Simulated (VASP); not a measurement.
# LaSi3Rh with and without spin-orbit coupling, part 4 of 4

What does spin-orbit coupling change in LaSi3Rh, and what does it cost? All runs use LDA. Left out of this account: 1 further run (fields: a reference on another mesh). The start is a computed cell from the Materials Project.

VASP 6.6.1, plane waves and PAW; the level of theory is named at each step.

So far. Step 4 (Total and projected DOS (LDA)): Of the states within 0.3 eV of the Fermi level, the largest shares in the PAW spheres are Rh d 17 %, Si p 14 % and La d 8 %. The rest lies in smaller channels or between the spheres. Step 5 (Density of states (LDA + SOC)): The DOS at the Fermi level goes from 1.78 to 1.75 states/eV/cell, a number that is sensitive to the mesh. The run took 8.3 times the core time, with 50 spinor bands against 34.

## 6. Relaxing cell and atoms (LDA)

This step: LDA; plane waves and PAW (La, Si, Rh_pv) (VASP 6.6.1).

Last, the cell itself: ISIF = 3 frees volume, shape and positions, first without the coupling.

INCAR

```
SYSTEM = LaSi3Rh
PREC = Accurate
ENCUT = 400
EDIFF = 1E-06
NELM = 100
ISMEAR = -1
SIGMA = 0.05
LREAL = .FALSE.
ALGO = Normal
GGA = CA
NBANDS = 25
LASPH = .TRUE.
LORBIT = 11
LWAVE = .FALSE.
LCHARG = .FALSE.
KPAR = 4
IBRION = 2
NSW = 60
ISIF = 3
EDIFFG = -0.01
```

POSCAR

```
LaSi3Rh
1.0
    0.0000000000     -4.2697357800      0.0000000000
   -4.2697357800      0.0000000000      0.0000000000
    2.1348678900     -2.1348678900     -4.9346317700
La Si Rh
1 3 1
Direct
    0.9994988900      0.0005011100      0.0010022200
    0.4119316800      0.5880683200      0.1761366400
    0.2620189200      0.2379810800      0.4759621600
    0.7620189200      0.7379810800      0.4759621600
    0.6545305800      0.3454694200      0.6909388400
```

KPOINTS

```
Automatic mesh
0
Gamma
7 7 7
0 0 0
```

The projector-augmented-wave data sets are La, Si and Rh_pv (LDA family, release 64).

Command:

```console
$ mpirun -np 4 vasp_std
```

What it wrote:

```text
[... set-up lines as in an earlier step ...]
 entering main loop
       N       E                     dE             d eps       ncg     rms          rms(c)
DAV:   1     0.235650530386E+03    0.23565E+03   -0.15529E+04  2592   0.164E+03
DAV:   2     0.172751924717E+01   -0.23392E+03   -0.22488E+03  2194   0.309E+02
DAV:   3    -0.348948011587E+02   -0.36622E+02   -0.35048E+02  3034   0.116E+02
DAV:   4    -0.374217093641E+02   -0.25269E+01   -0.24773E+01  3474   0.346E+01
DAV:   5    -0.375237568481E+02   -0.10205E+00   -0.10191E+00  2959   0.560E+00    0.127E+01
DAV:   6    -0.373230979774E+02    0.20066E+00   -0.14768E+01  2944   0.248E+01    0.593E+00
DAV:   7    -0.366747617417E+02    0.64834E+00   -0.50694E+00  2928   0.174E+01    0.412E+00
DAV:   8    -0.366784820171E+02   -0.37203E-02   -0.86677E-01  3056   0.459E+00    0.131E+00
DAV:   9    -0.366418751204E+02    0.36607E-01   -0.26956E-01  3056   0.337E+00    0.326E-01
DAV:  10    -0.366420825064E+02   -0.20739E-03   -0.13711E-02  3174   0.750E-01    0.174E-01
DAV:  11    -0.366418968337E+02    0.18567E-03   -0.12923E-03  3296   0.237E-01    0.782E-02
DAV:  12    -0.366418810535E+02    0.15780E-04   -0.26947E-04  3208   0.975E-02    0.216E-02
DAV:  13    -0.366418809430E+02    0.11055E-06   -0.29912E-05  2896   0.408E-02    0.664E-03
DAV:  14    -0.366418811075E+02   -0.16454E-06   -0.15057E-06  2200   0.105E-02
   1 F= -.36641881E+02 E0= -.36634059E+02  d E =-.366419E+02
 curvature:   0.00 expect dE= 0.000E+00 dE for cont linesearch  0.000E+00
 trial: gam= 0.00000 g(F)=  0.196E-02 g(S)=  0.242E+00 ort = 0.000E+00 (trialstep = 0.100E+01)
 search vector abs. value=  0.244E+00
 bond charge predicted
       N       E                     dE             d eps       ncg     rms          rms(c)
DAV:   1    -0.407594971785E+02   -0.41176E+01   -0.71032E+01  2668   0.777E+01    0.215E+01
DAV:   2    -0.389951628895E+02    0.17643E+01   -0.65807E+01  2440   0.598E+01    0.102E+01
DAV:   3    -0.366466031200E+02    0.23486E+01   -0.12490E+01  2927   0.346E+01    0.463E+00
DAV:   4    -0.366538695984E+02   -0.72665E-02   -0.14683E+00  3120   0.713E+00    0.294E+00
DAV:   5    -0.366543176981E+02   -0.44810E-03   -0.43953E-01  3008   0.505E+00    0.258E+00
DAV:   6    -0.366147327001E+02    0.39585E-01   -0.18610E-01  3448   0.357E+00    0.432E-01
DAV:   7    -0.366166534418E+02   -0.19207E-02   -0.17263E-02  3246   0.700E-01    0.347E-01
DAV:   8    -0.366165520326E+02    0.10141E-03   -0.22547E-03  2996   0.332E-01    0.105E-01
DAV:   9    -0.366165042409E+02    0.47792E-04   -0.11887E-03  3519   0.218E-01    0.385E-02
DAV:  10    -0.366165149289E+02   -0.10688E-04   -0.10565E-04  3210   0.755E-02    0.282E-02
DAV:  11    -0.366165111342E+02    0.37947E-05   -0.12515E-05  3045   0.247E-02    0.139E-02
DAV:  12    -0.366165101325E+02    0.10018E-05   -0.25155E-06  2338   0.110E-02    0.776E-03
DAV:  13    -0.366165096822E+02    0.45033E-06   -0.11540E-06  1766   0.985E-03
   2 F= -.36616510E+02 E0= -.36609662E+02  d E =0.253714E-01
[... from here on, the cycles between the ionic steps are left out ...]
   3 F= -.36699985E+02 E0= -.36692545E+02  d E =-.581039E-01
   4 F= -.36699988E+02 E0= -.36692558E+02  d E =-.581071E-01
   5 F= -.36700612E+02 E0= -.36693293E+02  d E =-.623679E-03
   6 F= -.36700615E+02 E0= -.36693306E+02  d E =-.626984E-03
   7 F= -.36700699E+02 E0= -.36693411E+02  d E =-.840425E-04
   8 F= -.36700705E+02 E0= -.36693421E+02  d E =-.898274E-04
   9 F= -.36700695E+02 E0= -.36693423E+02  d E =-.800146E-04
 curvature:   1.31 expect dE= 0.126E-03 dE for cont linesearch  0.216E-04
 ZBRENT: bracketing found
 ZBRENT: interpolating
 opt :   1.2772  next Energy=   -36.700706 (dE=-0.908E-04)
 bond charge predicted
       N       E                     dE             d eps       ncg     rms          rms(c)
DAV:   1    -0.367007146769E+02   -0.19440E-04   -0.13508E-03  2365   0.444E-01    0.332E-02
DAV:   2    -0.367007143259E+02    0.35100E-06   -0.30006E-04  3137   0.168E-01    0.183E-02
DAV:   3    -0.367007072252E+02    0.71007E-05   -0.45830E-05  3196   0.576E-02    0.873E-03
DAV:   4    -0.367007052502E+02    0.19749E-05   -0.85519E-06  2936   0.216E-02    0.191E-03
DAV:   5    -0.367007052435E+02    0.67439E-08   -0.75010E-07  1153   0.816E-03
  10 F= -.36700705E+02 E0= -.36693424E+02  d E =-.900576E-04
 curvature:  -0.06 expect dE=-0.266E-05 dE for cont linesearch -0.117E-07
 trial: gam= 0.35929 g(F)=  0.585E-05 g(S)=  0.379E-04 ort =-0.531E-05 (trialstep = 0.983E+00)
 search vector abs. value=  0.589E-04
 reached required accuracy - stopping structural energy minimisation
```

Run time: 52 s. Hardware: 4 MPI ranks of Intel Xeon 6975P-C (Granite Rapids), shared host; peak memory 0.88 GiB.

Parts of OUTCAR (step 6):

```text
   k-points           NKPTS =     40   k-points in BZ     NKDIM =     40   number of bands    NBANDS=     25

   NELECT =      38.0000    total number of electrons

 E-fermi :  10.1357

 k-point     1 :       0.0000    0.0000    0.0000
  band No.  band energies     occupation
    ...
     14       6.7937      2.00000
     15       7.0349      2.00000
     16       7.4863      2.00000
     17       8.3618      2.00000
     18       8.3618      2.00000
     19      10.4238      0.00626
     20      10.4238      0.00626
     21      11.4414      0.00000
     22      11.6456      0.00000
     23      12.3108      0.00000
    ...

  Total       -0.0356574     -0.0356574     -0.0372150      0.0000000      0.0000000      0.0000000
  in kB       -0.6607043     -0.6607043     -0.6895652      0.0000000      0.0000000      0.0000000
  external PRESSURE =      -0.6703246 kB  Pullay stress =       0.0000000 kB

 POSITION                                       TOTAL-FORCE (eV/Angst)
 -----------------------------------------------------------------------------------
     -0.00000     -4.21703     -0.00583         0.000000     -0.000000      0.009681
     -2.10852     -2.10852     -0.85517        -0.000000      0.000000     -0.002557
      0.00000     -2.10852     -2.31128        -0.000000      0.000000     -0.003191
     -2.10852     -4.21703     -2.31128        -0.000000      0.000000     -0.003191
      0.00000     -4.21703     -3.36577        -0.000000      0.000000     -0.000742
 -----------------------------------------------------------------------------------
    total drift:                               -0.000032      0.000032     -0.000017

  FREE ENERGIE OF THE ION-ELECTRON SYSTEM (eV)
  ---------------------------------------------------
  free  energy   TOTEN  =       -36.7007052435 eV

  energy  without entropy=      -36.6861427907  energy(sigma->0) =      -36.69342402

 reached required accuracy - stopping structural energy minimisation

[... 6 parts as in an earlier step ...]

[... 10 further parts left out ...]
```

CONTCAR:

```
LaSi3Rh
   1.00000000000000
     0.0000000000000000   -4.2170343743101260    0.0000000000000000
    -4.2170343743101260    0.0000000000000000    0.0000000000000000
     2.1085171871550630   -2.1085171871550630   -4.8622700599277460
  La              Si              Rh
     1     3     1
Direct
     0.9994002503907643    0.0005997496092358    0.0011994992184644
     0.4120601769356064    0.5879398230643935    0.1758796461287943
     0.2623246428743038    0.2376753571256962    0.4753507142513995
     0.7623246428743037    0.7376753571256963    0.4753507142513995
     0.6538892769250270    0.3461107230749733    0.6922214461499465
```

The run keeps the 8 symmetry operations of its start, so it cannot find a distortion of lower symmetry.

The steps of the relaxation:

| step | energy less that of the first step (eV) | largest force (eV/Å) | pressure (GPa) | volume (Å³) |
| --- | --- | --- | --- | --- |
| 1 | 0.0000 | 0.1629 | -5.14 | 89.96 |
| 2 | 0.0254 | 0.3233 | 7.12 | 82.66 |
| 3 | -0.0581 | 0.1276 | -0.07 | 86.54 |
| 4 | -0.0581 | 0.1303 | 0.03 | 86.47 |
| 5 | -0.0587 | 0.0332 | 0.05 | 86.43 |
| 6 | -0.0587 | 0.0360 | 0.03 | 86.43 |
| 7 | -0.0588 | 0.0120 | -0.05 | 86.46 |
| 8 | -0.0588 | 0.0115 | -0.04 | 86.46 |
| 9 | -0.0588 | 0.0071 | -0.10 | 86.48 |
| 10 | -0.0588 | 0.0097 | -0.07 | 86.47 |

| conventional cell, symmetrised | before | after | change |
| --- | --- | --- | --- |
| a (Å) | 4.270 | 4.217 | -1.2 % |
| b (Å) | 4.270 | 4.217 | -1.2 % |
| c (Å) | 9.869 | 9.725 | -1.5 % |
| volume (Å³/atom) | 17.99 | 17.29 | -3.9 % |

The relaxed structure:

```xyz
5
Lattice="0.0000 -4.2170 0.0000 -4.2170 0.0000 0.0000 2.1085 -2.1085 -4.8623" Properties=species:S:1:pos:R:3 pbc="T T T"
La    0.0000   -4.2170   -0.0058
Si   -2.1085   -2.1085   -0.8552
Si    0.0000   -2.1085   -2.3113
Si   -2.1085   -4.2170   -2.3113
Rh    0.0000   -4.2170   -3.3658
```

This step gave:

```
bands                           : 25
irreducible k-points            : 40
free energy (TOTEN)             : -36.70 eV
energy at zero smearing         : -36.69 eV
Fermi energy                    : 10.14 eV
pressure                        : -0.06703 GPa
SCF cycles over all ionic steps : 71
```

It ends with a largest force of 0.010 eV/Å and a pressure of -0.07 GPa.

## 7. Relaxing cell and atoms (LDA + SOC)

This step: LDA, spin-orbit coupling; plane waves and PAW (La, Si, Rh_pv) (VASP 6.6.1).

The same relaxation with spinors and spin-orbit coupling.

INCAR: that of step 6 with these lines changed.

```diff
@@ -10,4 +10,9 @@
 GGA = CA
-NBANDS = 25
+LNONCOLLINEAR = .TRUE.
+MAGMOM = 0 0 0 0 0 0 0 0 0 0 0 0 0 0 0
+NBANDS = 50
+GGA_COMPAT = .FALSE.
 LASPH = .TRUE.
+LSORBIT = .TRUE.
+LMAXMIX = 6
 LORBIT = 11
```

POSCAR is that of step 6.

KPOINTS is that of step 6.

Command:

```console
$ mpirun -np 4 vasp_ncl
```

What it wrote:

```text
[... set-up lines as in an earlier step ...]
 entering main loop
       N       E                     dE             d eps       ncg     rms          rms(c)
[... 15 cycles as in an earlier step ...]
   1 F= -.37098890E+02 E0= -.37090995E+02  d E =-.370989E+02  mag=    -0.0000    -0.0000     0.0000
 curvature:   0.00 expect dE= 0.000E+00 dE for cont linesearch  0.000E+00
 trial: gam= 0.00000 g(F)=  0.185E-02 g(S)=  0.242E+00 ort = 0.000E+00 (trialstep = 0.100E+01)
 search vector abs. value=  0.244E+00
 bond charge predicted
       N       E                     dE             d eps       ncg     rms          rms(c)
DAV:   1    -0.410280528382E+02   -0.39292E+01   -0.67459E+01  8612   0.778E+01    0.209E+01
DAV:   2    -0.391351908603E+02    0.18929E+01   -0.45384E+01 10420   0.605E+01    0.100E+01
DAV:   3    -0.370535846275E+02    0.20816E+01   -0.10594E+01 10662   0.346E+01    0.450E+00
DAV:   4    -0.371119436340E+02   -0.58359E-01   -0.18028E+00 11808   0.101E+01    0.272E+00
DAV:   5    -0.370945205483E+02    0.17423E-01   -0.32513E-01 10600   0.486E+00    0.240E+00
DAV:   6    -0.370814136689E+02    0.13107E-01   -0.47706E-02 12000   0.197E+00    0.122E+00
DAV:   7    -0.370739932587E+02    0.74204E-02   -0.34846E-02 11856   0.121E+00    0.413E-01
DAV:   8    -0.370743780529E+02   -0.38479E-03   -0.52615E-03 12562   0.509E-01    0.246E-01
DAV:   9    -0.370741068435E+02    0.27121E-03   -0.27256E-03 10840   0.347E-01    0.316E-02
DAV:  10    -0.370741457965E+02   -0.38953E-04   -0.44152E-04 12858   0.173E-01    0.261E-02
DAV:  11    -0.370741481836E+02   -0.23871E-05   -0.30618E-05 11472   0.424E-02    0.161E-02
DAV:  12    -0.370741469102E+02    0.12733E-05   -0.42675E-06  9742   0.168E-02    0.887E-03
DAV:  13    -0.370741464500E+02    0.46022E-06   -0.31419E-06  8312   0.137E-02
   2 F= -.37074146E+02 E0= -.37067179E+02  d E =0.247432E-01  mag=    -0.0000    -0.0000    -0.0000
[... from here on, the cycles between the ionic steps are left out ...]
   3 F= -.37157092E+02 E0= -.37149571E+02  d E =-.582026E-01  mag=     0.0000     0.0000    -0.0000
   4 F= -.37157092E+02 E0= -.37149580E+02  d E =-.582027E-01  mag=     0.0000     0.0000    -0.0000
   5 F= -.37157738E+02 E0= -.37150329E+02  d E =-.645722E-03  mag=     0.0000     0.0000     0.0000
   6 F= -.37157742E+02 E0= -.37150343E+02  d E =-.649702E-03  mag=     0.0000     0.0000    -0.0000
   7 F= -.37157838E+02 E0= -.37150456E+02  d E =-.962944E-04  mag=     0.0000     0.0000    -0.0000
   8 F= -.37157842E+02 E0= -.37150463E+02  d E =-.100350E-03  mag=     0.0000     0.0000     0.0000
   9 F= -.37157836E+02 E0= -.37150464E+02  d E =-.944282E-04  mag=    -0.0000    -0.0000     0.0000
  10 F= -.37157842E+02 E0= -.37150466E+02  d E =-.100517E-03  mag=    -0.0000    -0.0000    -0.0000
  11 F= -.37157847E+02 E0= -.37150494E+02  d E =-.405310E-05  mag=    -0.0000    -0.0000     0.0000
 trial-energy change:   -0.000004  1 .order   -0.000000   -0.000081    0.000081
 step:   0.4014(harm=  0.4014)  dis= 0.00052  next Energy=   -37.157863 (dE=-0.203E-04)
 bond charge predicted
       N       E                     dE             d eps       ncg     rms          rms(c)
DAV:   1    -0.371580071976E+02   -0.16124E-03   -0.41107E-03  9944   0.687E-01    0.955E-02
DAV:   2    -0.371579209875E+02    0.86210E-04   -0.18569E-03 10696   0.409E-01    0.578E-02
DAV:   3    -0.371578607554E+02    0.60232E-04   -0.35177E-04 10916   0.206E-01    0.149E-02
DAV:   4    -0.371578609777E+02   -0.22229E-06   -0.71028E-05 12376   0.654E-02    0.108E-02
DAV:   5    -0.371578589374E+02    0.20403E-05   -0.11016E-05 10470   0.280E-02    0.431E-03
DAV:   6    -0.371578590637E+02   -0.12628E-06   -0.21375E-06  8400   0.111E-02
  12 F= -.37157859E+02 E0= -.37150495E+02  d E =-.165822E-04  mag=    -0.0000    -0.0000    -0.0000
 curvature:  -0.42 expect dE=-0.107E-04 dE for cont linesearch -0.950E-06
 trial: gam=-0.17079 g(F)=  0.571E-05 g(S)=  0.200E-04 ort = 0.219E-04 (trialstep = 0.721E+00)
 search vector abs. value=  0.244E-04
 reached required accuracy - stopping structural energy minimisation
```

Run time: 8.6 min. Hardware: 4 MPI ranks; peak memory 2 GiB.

Parts of OUTCAR (step 7):

```text
   NELECT =      38.0000    total number of electrons

 E-fermi :  10.1421

 k-point     1 :       0.0000    0.0000    0.0000
  band No.  band energies     occupation
    ...
     32       7.4745      1.00000
     33       8.3215      1.00000
     34       8.3215      1.00000
     35       8.4235      1.00000
     36       8.4235      1.00000
     37      10.3556      0.01379
     38      10.3556      0.01379
     39      10.5019      0.00075
     40      10.5019      0.00075
     41      11.4544      0.00000
    ...

  Total       -0.0134680     -0.0134680     -0.0414069      0.0000000      0.0000000      0.0000000
  in kB       -0.2496745     -0.2496745     -0.7676185      0.0000000      0.0000000      0.0000000
  external PRESSURE =      -0.4223225 kB  Pullay stress =       0.0000000 kB

 POSITION                                       TOTAL-FORCE (eV/Angst)
 -----------------------------------------------------------------------------------
     -0.00000     -4.21608     -0.00521        -0.000000      0.000000      0.007709
     -2.10804     -2.10804     -0.85608        -0.000000      0.000000      0.003658
      0.00000     -2.10804     -2.31087         0.000000     -0.000000     -0.003141
     -2.10804     -4.21608     -2.31087         0.000000     -0.000000     -0.003141
      0.00000     -4.21608     -3.36593         0.000000     -0.000000     -0.005085
 -----------------------------------------------------------------------------------
    total drift:                               -0.000030      0.000030      0.000550

  FREE ENERGIE OF THE ION-ELECTRON SYSTEM (eV)
  ---------------------------------------------------
  free  energy   TOTEN  =       -37.1578590637 eV

  energy  without entropy=      -37.1431311987  energy(sigma->0) =      -37.15049513

 Spin-Orbit-Coupling matrix elements
 Ion:    1  E_soc:     -0.6106351
 Ion:    2  E_soc:     -0.0006035
 Ion:    3  E_soc:     -0.0005533
 Ion:    4  E_soc:     -0.0005533
 Ion:    5  E_soc:     -0.3041803

 magnetization (x)
# of ion       s       p       d       f       tot
--------------------------------------------------
    1        0.000   0.000   0.000   0.000   0.000
    2       -0.000   0.000   0.000   0.000   0.000
    3        0.000   0.000   0.000   0.000   0.000
    4        0.000  -0.000   0.000   0.000  -0.000
    5        0.000  -0.000   0.000   0.000  -0.000
--------------------------------------------------
tot         -0.000  -0.000   0.000   0.000  -0.000

 magnetization (y)
# of ion       s       p       d       f       tot
--------------------------------------------------
    1        0.000  -0.000   0.000   0.000   0.000
    2        0.000   0.000   0.000   0.000   0.000
    3        0.000   0.000   0.000   0.000   0.000
    4        0.000   0.000   0.000   0.000   0.000
    5       -0.000   0.000   0.000   0.000   0.000
--------------------------------------------------
tot          0.000   0.000   0.000   0.000   0.000

 magnetization (z)
# of ion       s       p       d       f       tot
--------------------------------------------------
    1       -0.000   0.000   0.000   0.000  -0.000
    2        0.000   0.000   0.000   0.000   0.000
    3        0.000  -0.000   0.000   0.000  -0.000
    4       -0.000   0.000   0.000   0.000  -0.000
    5        0.000   0.000   0.000   0.000   0.000
--------------------------------------------------
tot         -0.000   0.000   0.000   0.000  -0.000

[... 8 parts as in an earlier step ...]

[... 10 further parts left out ...]
```

Step by step:

| step | energy less that of the first step (eV) | largest force (eV/Å) | pressure (GPa) | volume (Å³) |
| --- | --- | --- | --- | --- |
| 1 | 0.0000 | 0.1584 | -5.13 | 89.96 |
| 2 | 0.0247 | 0.3239 | 7.12 | 82.66 |
| 3 | -0.0582 | 0.1294 | -0.08 | 86.53 |
| 4 | -0.0582 | 0.1324 | 0.08 | 86.46 |
| 5 | -0.0588 | 0.0363 | 0.06 | 86.42 |
| 6 | -0.0589 | 0.0394 | 0.04 | 86.42 |
| 7 | -0.0589 | 0.0124 | -0.06 | 86.46 |
| 8 | -0.0590 | 0.0120 | -0.04 | 86.47 |
| 9 | -0.0589 | 0.0089 | -0.10 | 86.48 |
| 10 | -0.0590 | 0.0105 | -0.11 | 86.47 |
| 11 | -0.0590 | 0.0121 | 0.09 | 86.38 |
| 12 | -0.0590 | 0.0077 | -0.04 | 86.42 |

| conventional cell, symmetrised | before | after | change |
| --- | --- | --- | --- |
| a (Å) | 4.270 | 4.216 | -1.3 % |
| b (Å) | 4.270 | 4.216 | -1.3 % |
| c (Å) | 9.869 | 9.724 | -1.5 % |
| volume (Å³/atom) | 17.99 | 17.28 | -3.9 % |

Final coordinates:

```
La Si Rh
1.0
     0.00000   -4.21608    0.00000
    -4.21608    0.00000    0.00000
     2.10804   -2.10804   -4.86207
La Si Rh
1 3 1
Direct
  0.99946 0.00054 0.00107
  0.41196 0.58804 0.17607
  0.26236 0.23764 0.47529
  0.76236 0.73764 0.47529
  0.65386 0.34614 0.69228
```

This step gave:

* bands: 50
* irreducible k-points: 70
* free energy (TOTEN): -37.16 eV
* energy at zero smearing: -37.15 eV
* pressure: -0.04223 GPa
* SCF cycles over all ionic steps: 85

On-site spin-orbit energy by atom:

| atom | on-site spin-orbit energy (eV) |
| --- | --- |
| La1 | -0.611 |
| Si2 | -0.001 |
| Si3 | -0.001 |
| Si4 | -0.001 |
| Rh5 | -0.304 |

The cell ends at 17.28 Å³/atom, under 0.05 % from the run without the coupling. The run took 9.9 times the core time, with 50 spinor bands against 25.

The cell shrank by 3.9 % in volume. From the first step to the last the energy fell by 0.059 eV, and the largest move was 0.007 Å (Rh5).

## 8. Side by side

| quantity | without | with spin-orbit coupling |
| --- | --- | --- |
| gap (eV) | none | none |
| core minutes, bands | 2.7 | 17 |
| DOS at the Fermi level (states/eV/cell) | 1.78 | 1.75 |
| core minutes, DOS | 0.76 | 6.3 |
| relaxed volume (Å³/atom) | 17.29 | 17.28 |
| core minutes, relaxation | 3.5 | 34 |

## 9. What came out

```json
{
  "gap (eV), without → with": "none → none",
  "DOS at the Fermi level (states/eV/cell), without → with": "1.78 → 1.75",
  "relaxed volume (Å³/atom), without → with": "17.29 → 17.28"
}
```

LaSi3Rh has no gap with or without spin-orbit coupling. The relaxed volume moves by under 0.05 %. The spinor runs cost 6.1 to 9.9 times as much, on a shared host.

[Lines on the potential files, build, host, timing and source positions are cut from VASP's logs without a mark.]

[Logs are printed without paths, hosts, clocks, repeated set-up lines and the standing remarks that a program may print on its own settings, such as how far it seeks lower states.]

[Hosts, paths, dates, database ids (printed as entryN), source tags and the programs' standing remarks are cut or masked in the printed files.]

[A measured line is paired with the nearest computed mode of its activity, which favours agreement.]

[In band tables of VASP the shares of atoms and orbitals are scaled to a sum of 1 inside the atoms' spheres.]
